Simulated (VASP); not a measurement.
# Lattice of LaSiPt, functional by functional, part 2 of 2

Which functional gives which lattice for LaSiPt? The starting structure is a computed structure from the Materials Project. The first relaxation on each setting starts from this cell expanded by 3 % in volume.

VASP 6.6.1.

Results so far: PBEsol 21.58 Å³ an atom; LDA 21.18 Å³ an atom.

**4. Relaxation with PBE (continued)**

Level of this step: PBE; plane waves and PAW (Pt, La, Si) (VASP).

Parts of OUTCAR (step 4):

```text
  Total       -0.0154812     -0.0154812     -0.0249323      0.0000000      0.0000000      0.0000000
  in kB       -0.1850277     -0.1850277     -0.2979850      0.0000000      0.0000000      0.0000000
  external PRESSURE =      -0.2226802 kB  Pullay stress =       0.0000000 kB

 POSITION                                       TOTAL-FORCE (eV/Angst)
 -----------------------------------------------------------------------------------
      2.13923      0.00000      6.11668         0.000000     -0.000000      0.000878
      0.00000      0.00000      9.77832        -0.000000      0.000000      0.000878
      0.00000      2.13923      4.82745         0.000000     -0.000000      0.000785
      2.13923      2.13923     -6.15747        -0.000000      0.000000      0.000785
      2.13923      0.00000      3.65848         0.000000     -0.000000     -0.001662
      2.13923      2.13923     -0.00316        -0.000000      0.000000     -0.001662
 -----------------------------------------------------------------------------------
    total drift:                                0.000000      0.000000     -0.002671

  FREE ENERGIE OF THE ION-ELECTRON SYSTEM (eV)
  ---------------------------------------------------
  free  energy   TOTEN  =       -39.7481541551 eV

  energy  without entropy=      -39.7456577702  energy(sigma->0) =      -39.74732203

[... 2 parts as in an earlier step ...]

[... 2 further parts left out ...]
[key lines of the parts left out:]
E-fermi :   8.7132
```

With PBE the relaxed cell holds 22.342 Å³ an atom, +0.65 % against the starting cell, with a = 4.278 Å and c = 14.647 Å. That is +3.55 % from PBEsol.

**5. Relaxation with PBEsol + D3(BJ)**

D3 with Becke-Johnson damping keeps a finite attraction at short range. This run starts from the cell of an earlier relaxation, which isn't shown and was stopped at its time limit.

INCAR

```
SYSTEM = LaSiPt
PREC = Accurate
ENCUT = 450
EDIFF = 1E-06
NELM = 100
ISMEAR = 1
SIGMA = 0.15
LREAL = .FALSE.
ALGO = Normal
GGA = PS
IVDW = 12
NBANDS = 31
LASPH = .TRUE.
LORBIT = 11
LWAVE = .FALSE.
LCHARG = .FALSE.
KPAR = 8
IBRION = 2
NSW = 50
ISIF = 3
EDIFFG = -0.006
```

POSCAR

```
LaSiPt
1.0
   -2.0873630213      2.0873630213      7.1833661893
    2.0873630213     -2.0873630213      7.1833661893
    2.0873630213      2.0873630213     -7.1833661893
Pt La Si
2 2 2
Direct
    0.4175389194      0.9175389194      0.5000000000
    0.6675389194      0.6675389194      0.0000000000
    0.8297752039      0.3297752039      0.5000000000
    0.0797752039      0.0797752039      0.0000000000
    0.2496848767      0.7496848767      0.5000000000
    0.4996848767      0.4996848767      0.0000000000
```

KPOINTS

```
Automatic mesh
0
Gamma
10 10 10
0 0 0
```

PAW data sets: Pt, La and Si (PBE family, release 64).

Started as:

```sh
mpirun -np 8 vasp_std
```

The program printed:

```text
[banner, memory and clock lines left out]
running    8 mpi-ranks, on    1 nodes
[...]
[... a notice as in an earlier step ...]

 [... a notice as in an earlier step ...]

 LDA part: xc-table for (Slater+PW92), standard interpolation
 POSCAR, INCAR and KPOINTS ok, starting setup
[...]
entering main loop
       N       E                     dE             d eps       ncg     rms          rms(c)
DAV:   1     0.445675768902E+03    0.44568E+03   -0.17520E+04  6340   0.201E+03
DAV:   2     0.711576989146E+02   -0.37452E+03   -0.36085E+03  8036   0.350E+02
DAV:   3    -0.245213463310E+02   -0.95679E+02   -0.92515E+02  9928   0.172E+02
DAV:   4    -0.433992695429E+02   -0.18878E+02   -0.17676E+02 12120   0.687E+01
[...]
DAV:  13    -0.429848339283E+02   -0.24701E-04   -0.12881E-04 12394   0.682E-02    0.155E-02
DAV:  14    -0.429848440101E+02   -0.10082E-04   -0.86113E-05 11872   0.500E-02    0.688E-03
DAV:  15    -0.429848447227E+02   -0.71256E-06   -0.91782E-06  8763   0.175E-02
   1 F= -.46204953E+02 E0= -.46203650E+02  d E =-.462050E+02
[... from here on, the cycles between the ionic steps are left out ...]
   2 F= -.46205088E+02 E0= -.46203800E+02  d E =-.134801E-03
   3 F= -.46205089E+02 E0= -.46203800E+02  d E =-.135260E-03
   4 F= -.46205112E+02 E0= -.46203840E+02  d E =-.237009E-04
   5 F= -.46205113E+02 E0= -.46203838E+02  d E =-.244651E-04
   6 F= -.46205112E+02 E0= -.46203835E+02  d E =-.237951E-04
   7 F= -.46205126E+02 E0= -.46203854E+02  d E =-.136899E-04
 trial-energy change:   -0.000014  1 .order   -0.000012   -0.000023   -0.000002
 step:   1.0430(harm=  1.0430)  dis= 0.00020  next Energy=   -46.205125 (dE=-0.126E-04)
 reached required accuracy - stopping structural energy minimisation
```

Wall time 10 min (8 MPI ranks of AMD EPYC 7R43, shared host); peak memory 5.5 GiB; 77 min of CPU time.

From OUTCAR (step 5):

```text
 Edisp (eV)   -3.21980

 Edisp (eV)   -3.22091

  Total       0.00532     0.00532     0.02165     0.00000     0.00000     0.00000
  in kB       0.06805     0.06805     0.27713     0.00000     0.00000     0.00000
  external pressure =        0.14 kB  Pullay stress =        0.00 kB

 POSITION                                       TOTAL-FORCE (eV/Angst)
 -----------------------------------------------------------------------------------
      2.08658     -0.00000      5.99966         0.000000     -0.000000     -0.000880
      0.00000      0.00000      9.59318        -0.000000      0.000000     -0.000880
      0.00000      2.08658      4.73981         0.000000     -0.000000      0.000490
      0.00000      0.00000      1.14630        -0.000000      0.000000      0.000490
      2.08658      0.00000      3.59144        -0.000000     -0.000000      0.000391
      2.08658      2.08658     -0.00208        -0.000000     -0.000000      0.000391
 -----------------------------------------------------------------------------------
    total drift:                                0.000001      0.000001      0.000799

  FREE ENERGIE OF THE ION-ELECTRON SYSTEM (eV)
  ---------------------------------------------------
  free  energy   TOTEN  =       -46.2051261475 eV

  energy  without entropy=      -46.2013103764  energy(sigma->0) =      -46.20385422

[... 2 parts as in an earlier step ...]

[... 2 further parts left out ...]
[key lines of the parts left out:]
E-fermi :   9.3907
```

With PBEsol + D3(BJ) the relaxed cell holds 20.861 Å³ an atom, -6.02 % against the starting cell, with a = 4.173 Å and c = 14.374 Å. That is -3.32 % from PBEsol.

**6. All runs side by side**

```
          level  volume (Å³/atom)  against the starting cell (%)   a (Å)    c (Å)  pressure left (GPa)  core minutes
         PBEsol            21.576                           -2.8  4.2291  14.4767                  0.0         228.0
            LDA            21.181                          -4.58   4.203   14.388                 0.03         194.0
            PBE            22.342                           0.65  4.2785  14.6466                -0.02         243.0
PBEsol + D3(BJ)            20.861                          -6.02  4.1732  14.3741                 0.01         284.0
```

Core minutes are wall time times ranks, summed over the relaxations behind a row (those for a bulk modulus apart), on shared hosts.

**7. Results**

| Property | Result |
| --- | --- |
| volume, PBEsol | 21.58 Å³/atom |
| volume, LDA | 21.18 Å³/atom |
| volume, PBE | 22.34 Å³/atom |
| volume, PBEsol + D3(BJ) | 20.86 Å³/atom |

In words: Across 4 levels the volume of LaSiPt spans 7.1 %, from 20.86 Å³ an atom (PBEsol + D3(BJ)) to 22.34 Å³ (PBE). Adding D3(BJ) to PBEsol changes the volume by -3.3 %. Spin-orbit coupling is left out of all runs, which can matter with elements this heavy. All runs keep the symmetry of the start, so they can't find a distortion of lower symmetry. Further runs on this material are not shown.

[Lines on the potential files, build, host, timing and source positions are cut from VASP's logs without a mark.]

[Logs are printed without paths, hosts, clocks, repeated set-up lines and the standing remarks that a program may print on its own settings, such as how far it seeks lower states.]

[Hosts, paths, dates, database ids (printed as entryN), source tags and the programs' standing remarks are cut or masked in the printed files.]
